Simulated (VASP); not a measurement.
# Cr2Co (Fd-3m) in VASP: reference runs

How does Cr2Co come out in PBE? The cell is run as given and disturbed.

Program: VASP 6.6.1. These are calculated values, not measurements. Logs are shortened: lines on timing, memory, paths and dates and some standing lists are left out, and cuts for length are marked.

### Step 1. Starting point

The structure is cubic, space group Fd-3m (No. 227). Conventional cell: a = 6.538 Å, b = 6.538 Å, c = 6.538 Å, α = 90.00°, β = 90.00°, γ = 90.00°. Co (site symmetry -43m) has 12 Cr at 2.71 Å and 4 Co at 2.83 Å as nearest neighbours. Cr (site symmetry -3m) is surrounded by 6 Cr at 2.31 Å.

The cell comes from a database or a generator and needn't be the stable form of this composition.

### Step 2. Single point, PBE, collinear spin, ferromagnetic start

File INCAR:

```
SYSTEM = Cr2Co
  PREC = Accurate
  ENCUT = 520
  EDIFF = 1E-7
  ISMEAR = -1
  SIGMA = 0.05
  LREAL = .FALSE.
  LASPH = .TRUE.
  NELM = 120
  ALGO = Normal
  ISIF = 2
  LWAVE = .FALSE.
  LCHARG = .FALSE.
  ISPIN = 2
  MAGMOM = 2 2 3 3 3 3
  LORBIT = 11
  LMAXMIX = 4
  GGA = PE
  NBANDS = 46
```

File KPOINTS:

```
regular mesh
0
G
  7 7 7
  0 0 0
```

File POSCAR:

```
Cr2Co
1.0
    0.0000000000      3.2690880000      3.2690880000
    3.2690880000      0.0000000000      3.2690880000
    3.2690880000      3.2690880000      0.0000000000
Co Cr
2 4
Direct
    0.0000000000      0.0000000000      0.0000000000
    0.2500000000      0.2500000000      0.2500000000
    0.6250000000      0.6250000000      0.6250000000
    0.1250000000      0.6250000000      0.6250000000
    0.6250000000      0.1250000000      0.6250000000
    0.6250000000      0.6250000000      0.1250000000
```

Potentials or basis: VASP PAW PBE potentials, release 64 (Co, Cr_pv).

Command:

```console
> cat potpaw_PBE.64/Co/POTCAR potpaw_PBE.64/Cr_pv/POTCAR > POTCAR
> mpirun -np 1 vasp_std > vasp.out
```

OUTCAR:

```text
SYSTEM = Cr2Co
   PREC = Accurate
   ENCUT = 520
   EDIFF = 1E-7
   ISMEAR = -1
   LREAL = .FALSE.
   LASPH = .TRUE.
   NELM = 120
   ISIF = 2
   ISPIN = 2
   LORBIT = 11
   GGA = PE

 ion  position               nearest neighbor table
   1  0.000  0.000  0.000-   3 2.71   5 2.71   6 2.71   3 2.71   4 2.71   6 2.71   3 2.71   4 2.71
                             5 2.71   4 2.71   5 2.71   6 2.71   2 2.83   2 2.83   2 2.83   2 2.83
   2  0.250  0.250  0.250-   4 2.71   5 2.71   6 2.71   3 2.71   4 2.71   5 2.71   3 2.71   4 2.71
                             6 2.71   3 2.71   5 2.71   6 2.71   1 2.83   1 2.83   1 2.83   1 2.83
   3  0.625  0.625  0.625-   4 2.31   5 2.31   6 2.31   6 2.31   5 2.31   4 2.31   1 2.71   2 2.71
                             1 2.71   2 2.71   1 2.71   2 2.71
   4  0.125  0.625  0.625-   3 2.31   6 2.31   5 2.31   3 2.31   5 2.31   6 2.31   2 2.71   1 2.71
                             1 2.71   2 2.71   2 2.71   1 2.71
   5  0.625  0.125  0.625-   3 2.31   6 2.31   3 2.31   4 2.31   6 2.31   4 2.31   2 2.71   1 2.71
                             2 2.71   2 2.71   1 2.71   1 2.71
   6  0.625  0.625  0.125-   3 2.31   3 2.31   4 2.31   5 2.31   5 2.31   4 2.31   1 2.71   2 2.71
                             1 2.71   2 2.71   1 2.71   2 2.71

  LATTYP: Found a face centered cubic cell.
 ALAT       =     6.5381760000

  Lattice vectors:

 A1 = (   0.0000000000,   3.2690880000,   3.2690880000)
 A2 = (   3.2690880000,   0.0000000000,   3.2690880000)
 A3 = (   3.2690880000,   3.2690880000,   0.0000000000)

Analysis of symmetry for initial positions (statically):
=====================================================================
 Subroutine PRICEL returns:
 Original cell was already a primitive cell.

 Routine SETGRP: Setting up the symmetry group for a
 face centered cubic supercell.

 Subroutine GETGRP returns: Found 48 space group operations
 (whereof 24 operations were pure point group operations)
 out of a pool of 48 trial point group operations.

The static configuration has the point symmetry T_d .
 The point group associated with its full space group is O_h .

Analysis of symmetry for dynamics (positions and initial velocities):
=====================================================================
 Subroutine PRICEL returns:
 Original cell was already a primitive cell.

 Routine SETGRP: Setting up the symmetry group for a
 face centered cubic supercell.

 Subroutine GETGRP returns: Found 48 space group operations
 (whereof 24 operations were pure point group operations)
 out of a pool of 48 trial point group operations.

The dynamic configuration has the point symmetry T_d .
 The point group associated with its full space group is O_h .

Analysis of structural, dynamic, and magnetic symmetry:
=====================================================================
 Subroutine PRICEL returns:
 Original cell was already a primitive cell.

 Routine SETGRP: Setting up the symmetry group for a
 face centered cubic supercell.

 Subroutine GETGRP returns: Found 48 space group operations
 (whereof 24 operations were pure point group operations)
 out of a pool of 48 trial point group operations.

The overall configuration has the point symmetry T_d .
 The point group associated with its full space group is O_h .

 Subroutine INISYM returns: Found 48 space group operations
 (whereof 24 operations are pure point group operations),
 and found     1 'primitive' translations

----------------------------------------------------------------------------------------

                                     Primitive cell

  volume of cell :      69.8731

  direct lattice vectors                    reciprocal lattice vectors
     0.000000000  3.269088000  3.269088000    -0.152947856  0.152947856  0.152947856
     3.269088000  0.000000000  3.269088000     0.152947856 -0.152947856  0.152947856
     3.269088000  3.269088000  0.000000000     0.152947856  0.152947856 -0.152947856

  length of vectors
     4.623188586  4.623188586  4.623188586     0.264913457  0.264913457  0.264913457

  position of ions in fractional coordinates (direct lattice)
     0.000000000  0.000000000  0.000000000
     0.250000000  0.250000000  0.250000000
     0.625000000  0.625000000  0.625000000
     0.125000000  0.625000000  0.625000000
     0.625000000  0.125000000  0.625000000
     0.625000000  0.625000000  0.125000000

  ion indices of the primitive-cell ions
   primitive index   ion index
                 1           1
                 2           2
                 3           3
                 4           4
                 5           5
                 6           6

----------------------------------------------------------------------------------------

 KPOINTS: regular mesh

Automatic generation of k-mesh.
 Grid dimensions read from file:
 generate k-points for:    7    7    7

 Generating k-lattice:

  Cartesian coordinates                     Fractional coordinates (reciprocal lattice)
    -0.021849694  0.021849694  0.021849694     0.142857143  0.000000000  0.000000000
     0.021849694 -0.021849694  0.021849694     0.000000000  0.142857143  0.000000000
     0.021849694  0.021849694 -0.021849694     0.000000000  0.000000000  0.142857143

  Length of vectors
     0.037844780  0.037844780  0.037844780

  Shift w.r.t. Gamma in fractional coordinates (k-lattice)
     0.000000000  0.000000000  0.000000000

 Subroutine IBZKPT returns following result:
 ===========================================

 Found     20 irreducible k-points:

 Following reciprocal coordinates:
            Coordinates               Weight
  0.000000  0.000000  0.000000      1.000000
  0.142857  0.000000  0.000000      8.000000
  0.285714  0.000000  0.000000      8.000000
  0.428571  0.000000  0.000000      8.000000
  0.142857  0.142857  0.000000      6.000000
  0.285714  0.142857  0.000000     24.000000
[... 12 lines left out ...]
 -0.428571  0.428571  0.142857     24.000000
 -0.285714  0.428571  0.142857     24.000000
   k-points           NKPTS =     20   k-points in BZ     NKDIM =     20   number of bands    NBANDS=     46
   number of dos      NEDOS =    301   number of ions     NIONS =      6
   total plane-waves  NPLWV =  46656
   dimension x,y,z NGX =    36 NGY =   36 NGZ =   36
   dimension x,y,z NGXF=    72 NGYF=   72 NGZF=   72
   ions per type =               2   4
   NGX,Y,Z   is equivalent  to a cutoff of  12.95, 12.95, 12.95 a.u.
   NGXF,Y,Z  is equivalent  to a cutoff of  25.89, 25.89, 25.89 a.u.
 SYSTEM =  Cr2Co
   PREC   = accura    normal or accurate (medium, high low for compatibility)
   ISTART =      0    job   : 0-new  1-cont  2-samecut
   ICHARG =      2    charge: 1-file 2-atom 10-const
   ISPIN  =      2    spin polarized calculation?
   LNONCOLLINEAR =      F non collinear calculations
   LSORBIT =      F    spin-orbit coupling
   LASPH  =      T    aspherical Exc in radial PAW
   ENCUT  =  520.0 eV  38.22 Ry    6.18 a.u.   8.60  8.60  8.60*2*pi/ulx,y,z
   NELM   =    120;   NELMIN=  2; NELMDL= -5     # of ELM steps
   EDIFF  = 0.1E-06   stopping-criterion for ELM
   LREAL  =      F    real-space projection
   EDIFFG = 0.1E-05   stopping-criterion for IOM
   NSW    =      0    number of steps for IOM
   IBRION =     -1    ionic relax: 0-MD 1-quasi-New 2-CG
   NFREE  =      0    steps in history (QN), initial steepest desc. (CG)
   ISIF   =      2    stress and relaxation
   ISYM   =      2    0-nonsym 1-usesym 2-fastsym
   POTIM  = 0.5000    time-step for ionic-motion
   TEBEG  =    0.0;   TEEND  =   0.0 temperature during run
   PSTRESS=    0.0 pullay stress
   NELECT =      66.0000    total number of electrons
   NUPDOWN=      -1.0000    fix difference up-down
   EMIN   =  10.00;   EMAX   =-10.00  energy-range for DOS
   EFERMI =   0.00;   METHOD = LEGACY
   ISMEAR =    -1;   SIGMA  =   0.05  broadening in eV -4-tet -1-fermi 0-gaus
   EFERMI_NEDOS =   21; number of points for ismear=-14 and -15
   IALGO  =     38    algorithm
   IMIX   =      4    mixing-type and parameters
     AMIX     =   0.40;   BMIX     =  1.00
     AMIX_MAG =   1.60;   BMIX_MAG =  1.00
  volume/ion in A,a.u.               =      11.65        78.59
  Fermi-wavevector in a.u.,A,eV,Ry     =   1.606274  3.035417 35.104596  2.580115
  Thomas-Fermi vector in A             =   2.702487
   LORBIT       =     11    0 simple, 1 ext, 2 COOP (PROOUT), +10 PAW based schemes
   GGA     = PE    functional components
   LHFCALC =     F    Hartree Fock is set to
   AEXX    =    0.0000 exact exchange contribution
   IVDW    =     0    specifies the selected vdW correction
   LEPSILON=     F    determine dielectric tensor
   LRPA    =     F    only Hartree local field effects (RPA)
 spin polarized calculation
  energy-cutoff  :      520.00
  volume of cell :       69.87
 maximum number of plane-waves:      1899
   NGX = 17   NGY = 17   NGZ = 17

 number of electron      66.0000000 magnetization      16.0000000

 number of electron      66.0000031 magnetization       1.0524034

 Free energy of the ion-electron system (eV)
  ---------------------------------------------------
  ext. energy  EPLUGINS =         0.00000000
  ---------------------------------------------------
  free energy    TOTEN  =       -50.51861235 eV

  energy without entropy =      -50.47234417  energy(sigma->0) =      -50.49547826

 E-fermi :  10.2368     XC(G=0): -13.3588

 val. band max:       10.2036609425   @ k =   0.4286   0.4286   0.0000
 cond. band min:      10.2595617962   @ k =  -0.4286   0.4286   0.1429
 fundamental gap:      0.0559008537
 Fermi energy:        10.2367797147

 spin component 1

 k-point     1 :       0.0000    0.0000    0.0000
  band No.  band energies     occupation
      1     -33.8728      1.00000
      2     -33.1927      1.00000
      3     -33.1927      1.00000
      4     -33.1927      1.00000
      5     -32.9852      1.00000
      6     -32.9852      1.00000
[... 37 lines left out ...]
     44      13.8418      0.00000
     45      14.0044      0.00000
[... 870 lines left out ...]
      4     -32.9859      1.00000
      5     -32.8413      1.00000
      6     -32.8344      1.00000
[... 37 lines left out ...]
     44      12.4787      0.00000
     45      12.8049      0.00000
 Fermi energy:        10.2367797147

 spin component 2

 k-point     1 :       0.0000    0.0000    0.0000
  band No.  band energies     occupation
      1     -33.8912      1.00000
      2     -33.2087      1.00000
      3     -33.2087      1.00000
      4     -33.2087      1.00000
      5     -33.0003      1.00000
      6     -33.0003      1.00000
[... 37 lines left out ...]
     44      13.8356      0.00000
     45      14.1921      0.00000
[... 870 lines left out ...]
      4     -33.0012      1.00000
      5     -32.8570      1.00000
      6     -32.8498      1.00000
[... 37 lines left out ...]
     44      12.4813      0.00000
     45      12.7945      0.00000
 [bands above 45 left out]

------------------------ aborting loop because EDIFF is reached ----------------------------------------

  FORCE on cell =-STRESS in cart. coord.  units (eV):
  Direction    XX          YY          ZZ          XY          YZ          ZX
  --------------------------------------------------------------------------------------
  -------------------------------------------------------------------------------------
  Total       -0.6167058     -0.6167058     -0.6167058      0.0000000     -0.0000000      0.0000000
  in kB      -14.1409561    -14.1409561    -14.1409561      0.0000000     -0.0000000      0.0000000
  external PRESSURE =     -14.1409561 kB  Pullay stress =       0.0000000 kB

 VOLUME and BASIS-vectors are now :
 -----------------------------------------------------------------------------
  energy-cutoff  :      520.00
  volume of cell :       69.87
      direct lattice vectors                 reciprocal lattice vectors
     0.000000000  3.269088000  3.269088000    -0.152947856  0.152947856  0.152947856
     3.269088000  0.000000000  3.269088000     0.152947856 -0.152947856  0.152947856
     3.269088000  3.269088000  0.000000000     0.152947856  0.152947856 -0.152947856

 POSITION                                       TOTAL-FORCE (eV/Angst)
 -----------------------------------------------------------------------------------
      0.00000      0.00000      0.00000        -0.000000     -0.000000      0.000000
      1.63454      1.63454      1.63454         0.000000     -0.000000     -0.000000
      4.08636      4.08636      4.08636        -0.000000      0.000000     -0.000000
      4.08636      2.45182      2.45182        -0.000000      0.000000      0.000000
      2.45182      4.08636      2.45182         0.000000      0.000000     -0.000000
      2.45182      2.45182      4.08636        -0.000000      0.000000      0.000000
 -----------------------------------------------------------------------------------
    total drift:                                0.000000      0.000000      0.000000

  FREE ENERGIE OF THE ION-ELECTRON SYSTEM (eV)
  ---------------------------------------------------
  free  energy   TOTEN  =       -50.5186123487 eV

  energy  without entropy=      -50.4723441670  energy(sigma->0) =      -50.49547826

 total charge

# of ion       s       p       d       tot
------------------------------------------
    1        0.425   0.456   7.233   8.114
    2        0.425   0.456   7.233   8.114
    3        0.463   6.390   4.361  11.214
    4        0.463   6.390   4.361  11.214
    5        0.463   6.390   4.361  11.214
    6        0.463   6.390   4.361  11.214
--------------------------------------------------
tot          2.701  26.472  31.911  61.085

 magnetization (x)

# of ion       s       p       d       tot
------------------------------------------
    1        0.002  -0.004   0.624   0.623
    2        0.002  -0.004   0.624   0.623
    3       -0.005  -0.011  -0.016  -0.031
    4       -0.005  -0.011  -0.016  -0.031
    5       -0.005  -0.011  -0.016  -0.031
    6       -0.005  -0.011  -0.016  -0.031
--------------------------------------------------
tot         -0.014  -0.050   1.185   1.121
```

It took 6.9 min on 1 thread of Intel Xeon Platinum 8175M at 2.50GHz (Skylake/Cascade Lake), shared host; peak memory 0.29 GiB.

Results:

```
Free energy                                           : -50.5186 eV
Pressure                                              : -1.4 GPa
Band gap on the k mesh                                : none (metal or under the smearing width)
Net moment                                            : 1.05 μB per cell
Site moments                                          : Co +0.62; Cr -0.03 μB
Valence electrons inside the program's atomic spheres : Co 8.11; Cr 11.21
```

(Part 1 of 2 ends here.)
